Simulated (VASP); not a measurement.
# TiZn3 (Pm-3m) in VASP: single point with r2SCAN

Aim: the single point of TiZn3 with r2SCAN.

All numbers are computed with VASP 6.6.1; they aren't measurements. Logs are shortened: lines on timing, memory, paths and dates and some standing lists are left out, and cuts for length are marked.

### 1 The cell of the first run

It takes space group Pm-3m (No. 221, cubic). The conventional cell has a = 3.932 Å, b = 3.932 Å, c = 3.932 Å, α = 90.00°, β = 90.00°, γ = 90.00°. Ti (site symmetry m-3m) has 12 Zn at 2.78 Å within 3.7 Å. Zn (site symmetry 4/mmm) has 4 Ti at 2.78 Å and 8 Zn at 2.78 Å within 3.7 Å.

### 2 Single point, r2SCAN

POSCAR reads:

```
TiZn3
1.0
    3.9322000000      0.0000000000      0.0000000000
    0.0000000000      3.9322000000      0.0000000000
    0.0000000000      0.0000000000      3.9322000000
Ti Zn
1 3
Direct
    0.0000000000      0.0000000000      0.0000000000
    0.0000000000      0.5000000000      0.5000000000
    0.5000000000      0.0000000000      0.5000000000
    0.5000000000      0.5000000000      0.0000000000
```

INCAR.step1 reads:

```
PREC = Accurate
ENCUT = 520
ISMEAR = 0
SIGMA = 0.1
LREAL = F
LASPH = T
NELM = 60
NBANDS = 32
GGA = PE
ALGO = Normal
EDIFF = 1E-4
LWAVE = T
LCHARG = F
```

INCAR.step2 reads:

```
PREC = Accurate
ENCUT = 520
EDIFF = 1E-6
ISMEAR = 0
SIGMA = 0.1
LREAL = F
LASPH = T
NELM = 60
ALGO = Normal
ISIF = 2
LWAVE = F
LCHARG = F
METAGGA = R2SCAN
LMIXTAU = T
NBANDS = 32
ISTART = 1
```

KPOINTS reads:

```
regular mesh
0
Gamma
  16 16 16
```

Potentials or basis: VASP PAW PBE potentials, release 64 (Ti_sv, Zn).

The run is started by

```bash
> cat potpaw_PBE.64/Ti_sv/POTCAR potpaw_PBE.64/Zn/POTCAR > POTCAR
> cp INCAR.step1 INCAR
> mpirun -np 1 vasp_std > vasp.out
> cp INCAR.step2 INCAR
> mpirun -np 1 vasp_std > vasp.out
```

OUTCAR:

```text
PREC = Accurate
   ENCUT = 520
   EDIFF = 1E-6
   ISMEAR = 0
   LREAL = F
   LASPH = T
   NELM = 60
   ISIF = 2
   METAGGA = R2SCAN
   ISTART = 1

 ion  position               nearest neighbor table
   1  0.000  0.000  0.000-   2 2.78   3 2.78   4 2.78   2 2.78   3 2.78   2 2.78   4 2.78   2 2.78
                             3 2.78   4 2.78   3 2.78   4 2.78
   2  0.000  0.500  0.500-   1 2.78   3 2.78   4 2.78   1 2.78   4 2.78   1 2.78   3 2.78   1 2.78
                             3 2.78   4 2.78   4 2.78   3 2.78
   3  0.500  0.000  0.500-   1 2.78   2 2.78   4 2.78   1 2.78   4 2.78   2 2.78   4 2.78   4 2.78
                             1 2.78   2 2.78   1 2.78   2 2.78
   4  0.500  0.500  0.000-   1 2.78   2 2.78   3 2.78   2 2.78   3 2.78   1 2.78   3 2.78   3 2.78
                             1 2.78   2 2.78   2 2.78   1 2.78

  LATTYP: Found a simple cubic cell.
 ALAT       =     3.9322000000

  Lattice vectors:

 A1 = (   3.9322000000,   0.0000000000,   0.0000000000)
 A2 = (   0.0000000000,   3.9322000000,   0.0000000000)
 A3 = (   0.0000000000,   0.0000000000,   3.9322000000)

Analysis of symmetry for initial positions (statically):
=====================================================================
 Subroutine PRICEL returns:
 Original cell was already a primitive cell.

 Routine SETGRP: Setting up the symmetry group for a
 simple cubic supercell.

 Subroutine GETGRP returns: Found 48 space group operations
 (whereof 48 operations were pure point group operations)
 out of a pool of 48 trial point group operations.

The static configuration has the point symmetry O_h .

Analysis of symmetry for dynamics (positions and initial velocities):
=====================================================================
 Subroutine PRICEL returns:
 Original cell was already a primitive cell.

 Routine SETGRP: Setting up the symmetry group for a
 simple cubic supercell.

 Subroutine GETGRP returns: Found 48 space group operations
 (whereof 48 operations were pure point group operations)
 out of a pool of 48 trial point group operations.

The dynamic configuration has the point symmetry O_h .

 Subroutine INISYM returns: Found 48 space group operations
 (whereof 48 operations are pure point group operations),
 and found     1 'primitive' translations

----------------------------------------------------------------------------------------

                                     Primitive cell

  volume of cell :      60.8005

  direct lattice vectors                    reciprocal lattice vectors
     3.932200000  0.000000000  0.000000000     0.254310564  0.000000000  0.000000000
     0.000000000  3.932200000  0.000000000     0.000000000  0.254310564  0.000000000
     0.000000000  0.000000000  3.932200000     0.000000000  0.000000000  0.254310564

  length of vectors
     3.932200000  3.932200000  3.932200000     0.254310564  0.254310564  0.254310564

  position of ions in fractional coordinates (direct lattice)
     0.000000000  0.000000000  0.000000000
     0.000000000  0.500000000  0.500000000
     0.500000000  0.000000000  0.500000000
     0.500000000  0.500000000  0.000000000

  ion indices of the primitive-cell ions
   primitive index   ion index
                 1           1
                 2           2
                 3           3
                 4           4

----------------------------------------------------------------------------------------

 KPOINTS: regular mesh

Automatic generation of k-mesh.
 Grid dimensions read from file:
 generate k-points for:   16   16   16

 Generating k-lattice:

  Cartesian coordinates                     Fractional coordinates (reciprocal lattice)
     0.015894410  0.000000000  0.000000000     0.062500000  0.000000000  0.000000000
     0.000000000  0.015894410  0.000000000     0.000000000  0.062500000  0.000000000
     0.000000000  0.000000000  0.015894410     0.000000000  0.000000000  0.062500000

  Length of vectors
     0.015894410  0.015894410  0.015894410

  Shift w.r.t. Gamma in fractional coordinates (k-lattice)
     0.000000000  0.000000000  0.000000000

 Subroutine IBZKPT returns following result:
 ===========================================

 Found    165 irreducible k-points:

 Following reciprocal coordinates:
            Coordinates               Weight
  0.000000  0.000000  0.000000      1.000000
  0.062500  0.000000  0.000000      6.000000
  0.125000  0.000000  0.000000      6.000000
  0.187500  0.000000  0.000000      6.000000
  0.250000  0.000000  0.000000      6.000000
  0.312500  0.000000  0.000000      6.000000
[... 16 lines left out ...]
  0.437500  0.125000  0.000000     24.000000
  0.500000  0.125000  0.000000     12.000000
 [... further k-points ...]
   k-points           NKPTS =    165   k-points in BZ     NKDIM =    165   number of bands    NBANDS=     32
   number of dos      NEDOS =    301   number of ions     NIONS =      4
   total plane-waves  NPLWV =  27000
   dimension x,y,z NGX =    30 NGY =   30 NGZ =   30
   dimension x,y,z NGXF=    60 NGYF=   60 NGZF=   60
   ions per type =               1   3
   NGX,Y,Z   is equivalent  to a cutoff of  12.68, 12.68, 12.68 a.u.
   NGXF,Y,Z  is equivalent  to a cutoff of  25.37, 25.37, 25.37 a.u.
 SYSTEM =  unknown system
   PREC   = accura    normal or accurate (medium, high low for compatibility)
   ISTART =      1    job   : 0-new  1-cont  2-samecut
   ICHARG =      0    charge: 1-file 2-atom 10-const
   ISPIN  =      1    spin polarized calculation?
   LNONCOLLINEAR =      F non collinear calculations
   LSORBIT =      F    spin-orbit coupling
   LASPH  =      T    aspherical Exc in radial PAW
   ENCUT  =  520.0 eV  38.22 Ry    6.18 a.u.   7.31  7.31  7.31*2*pi/ulx,y,z
   NELM   =     60;   NELMIN=  2; NELMDL=  0     # of ELM steps
   EDIFF  = 0.1E-05   stopping-criterion for ELM
   LREAL  =      F    real-space projection
[... 7 lines left out ...]
   TEBEG  =    0.0;   TEEND  =   0.0 temperature during run
   PSTRESS=    0.0 pullay stress
   NELECT =      48.0000    total number of electrons
   NUPDOWN=      -1.0000    fix difference up-down
   EMIN   =  10.00;   EMAX   =-10.00  energy-range for DOS
   EFERMI =   0.00;   METHOD = LEGACY
   ISMEAR =     0;   SIGMA  =   0.10  broadening in eV -4-tet -1-fermi 0-gaus
   EFERMI_NEDOS =   21; number of points for ismear=-14 and -15
   IALGO  =     38    algorithm
   IMIX   =      4    mixing-type and parameters
     AMIX     =   0.40;   BMIX     =  1.00
     AMIX_MAG =   1.60;   BMIX_MAG =  1.00
  volume/ion in A,a.u.               =      15.20       102.58
  Fermi-wavevector in a.u.,A,eV,Ry     =   1.513049  2.859248 31.148050  2.289317
  Thomas-Fermi vector in A             =   2.622892
   LORBIT       =      0    0 simple, 1 ext, 2 COOP (PROOUT), +10 PAW based schemes
   METAGGA = R2SCAN    functional components
   LHFCALC =     F    Hartree Fock is set to
   AEXX    =    0.0000 exact exchange contribution
   IVDW    =     0    specifies the selected vdW correction
   LEPSILON=     F    determine dielectric tensor
   LRPA    =     F    only Hartree local field effects (RPA)
 non-spin polarized calculation
 Gauss-broadening in eV      SIGMA  =   0.10
  energy-cutoff  :      520.00
  volume of cell :       60.80
 maximum number of plane-waves:      1666
 NGX is ok and might be reduce to    30
   NGX = 15   NGY = 15   NGZ = 15

 number of electron      47.9999979 magnetization

 Free energy of the ion-electron system (eV)
  ---------------------------------------------------
  ext. energy  EPLUGINS =         0.00000000
  ---------------------------------------------------
  free energy    TOTEN  =       -40.51278155 eV

  energy without entropy =      -40.49607809  energy(sigma->0) =      -40.50442982

 E-fermi :   4.2174     XC(G=0): -12.7929

 val. band max:        4.2141023105   @ k =   0.2500   0.2500   0.1875
 cond. band min:       4.2184441835   @ k =   0.4375   0.4375   0.1250
 fundamental gap:      0.0043418730
 Fermi energy:         4.2173834659

 k-point     1 :       0.0000    0.0000    0.0000
  band No.  band energies     occupation
      1     -55.0020      2.00000
      2     -30.2146      2.00000
      3     -30.2146      2.00000
      4     -30.2146      2.00000
      5      -5.4056      2.00000
      6      -3.6891      2.00000
[... 24 lines left out ...]
     31      10.1509      0.00000
     32      13.2117      0.00000

 k-point     2 :       0.0625    0.0000    0.0000
  band No.  band energies     occupation
      1     -55.0019      2.00000
      2     -30.2154      2.00000
      3     -30.2146      2.00000
      4     -30.2146      2.00000
      5      -5.3635      2.00000
      6      -3.6800      2.00000
[... 24 lines left out ...]
     31      10.3358      0.00000
     32      13.1403      0.00000

 k-point     3 :       0.1250    0.0000    0.0000
  band No.  band energies     occupation
      1     -55.0018      2.00000
      2     -30.2177      2.00000
      3     -30.2145      2.00000
      4     -30.2145      2.00000
      5      -5.2382      2.00000
      6      -3.6532      2.00000
[... 24 lines left out ...]
     31      11.0156      0.00000
     32      12.9691      0.00000

 k-point     4 :       0.1875    0.0000    0.0000
  band No.  band energies     occupation
      1     -55.0017      2.00000
      2     -30.2210      2.00000
      3     -30.2144      2.00000
      4     -30.2144      2.00000
      5      -5.0329      2.00000
      6      -3.6109      2.00000
[... 654 lines left out ...]
     31      10.7407      0.00000
     32      11.4381      0.00000

 k-point    23 :       0.4375    0.1250    0.0000
  band No.  band energies     occupation
      1     -55.0010      2.00000
      2     -30.2342      2.00000
      3     -30.2166      2.00000
      4     -30.2137      2.00000
      5      -3.7094      2.00000
      6      -3.3965      2.00000
[... 24 lines left out ...]
     31      10.0409      0.00000
     32      11.6068      0.00000

 k-point    24 :       0.5000    0.1250    0.0000
  band No.  band energies     occupation
      1     -55.0009      2.00000
      2     -30.2350      2.00000
      3     -30.2165      2.00000
      4     -30.2137      2.00000
      5      -3.6301      2.00000
      6      -3.3891      2.00000
[... 24 lines left out ...]
     31       9.5939      0.00000
     32      11.6957      0.00000

 [... further k-points ...]

------------------------ aborting loop because EDIFF is reached ----------------------------------------

  FORCE on cell =-STRESS in cart. coord.  units (eV):
  Direction    XX          YY          ZZ          XY          YZ          ZX
  --------------------------------------------------------------------------------------
  -------------------------------------------------------------------------------------
  Total       -1.4687752     -1.4687752     -1.4687752     -0.0000000     -0.0000000     -0.0000000
  in kB      -38.7042912    -38.7042912    -38.7042912     -0.0000000     -0.0000000     -0.0000000
  external PRESSURE =     -38.7042912 kB  Pullay stress =       0.0000000 kB

 VOLUME and BASIS-vectors are now :
 -----------------------------------------------------------------------------
  energy-cutoff  :      520.00
  volume of cell :       60.80
      direct lattice vectors                 reciprocal lattice vectors
     3.932200000  0.000000000  0.000000000     0.254310564  0.000000000  0.000000000
     0.000000000  3.932200000  0.000000000     0.000000000  0.254310564  0.000000000
     0.000000000  0.000000000  3.932200000     0.000000000  0.000000000  0.254310564

 POSITION                                       TOTAL-FORCE (eV/Angst)
 -----------------------------------------------------------------------------------
      0.00000      0.00000      0.00000         0.000000      0.000000      0.000000
      0.00000      1.96610      1.96610         0.000000      0.000000      0.000000
      1.96610      0.00000      1.96610         0.000000      0.000000      0.000000
      1.96610      1.96610      0.00000         0.000000      0.000000      0.000000
 -----------------------------------------------------------------------------------
    total drift:                                0.000000      0.000000     -0.000000

  FREE ENERGIE OF THE ION-ELECTRON SYSTEM (eV)
  ---------------------------------------------------
  free  energy   TOTEN  =       -40.5127815537 eV

  energy  without entropy=      -40.4960780852  energy(sigma->0) =      -40.50442982
```

It took 11 min on 1 thread of Intel Xeon Platinum 8488C (Sapphire Rapids), shared host; peak memory 0.38 GiB.

Results:

* Free energy: -40.5128 eV
* Pressure: -3.9 GPa
* Band gap on the k mesh: zero (bands 24 and 25 overlap by 2.32 eV)

Levels at points of the mesh, in eV from the Fermi level:
| k point | band 22 | band 23 | band 24 | band 25 | band 26 | band 27 |
| --- | --- | --- | --- | --- | --- | --- |
| (0.00, 0.00, 0.00) | -0.73 | 0.18 | 0.18 | 0.18 | 1.57 | 1.57 |
| (0.50, 0.00, 0.00) | -0.41 | -0.41 | -0.36 | 1.56 | 1.77 | 3.82 |
| (0.50, 0.50, 0.00) | -3.78 | -3.23 | 0.26 | 0.26 | 1.83 | 2.25 |
| (0.50, 0.50, 0.50) | -2.47 | -2.42 | -1.63 | -1.63 | -1.63 | 2.03 |

Caveat: the cell stands under tension; the PAW data sets were made with another functional, which shifts forces and pressure a little.
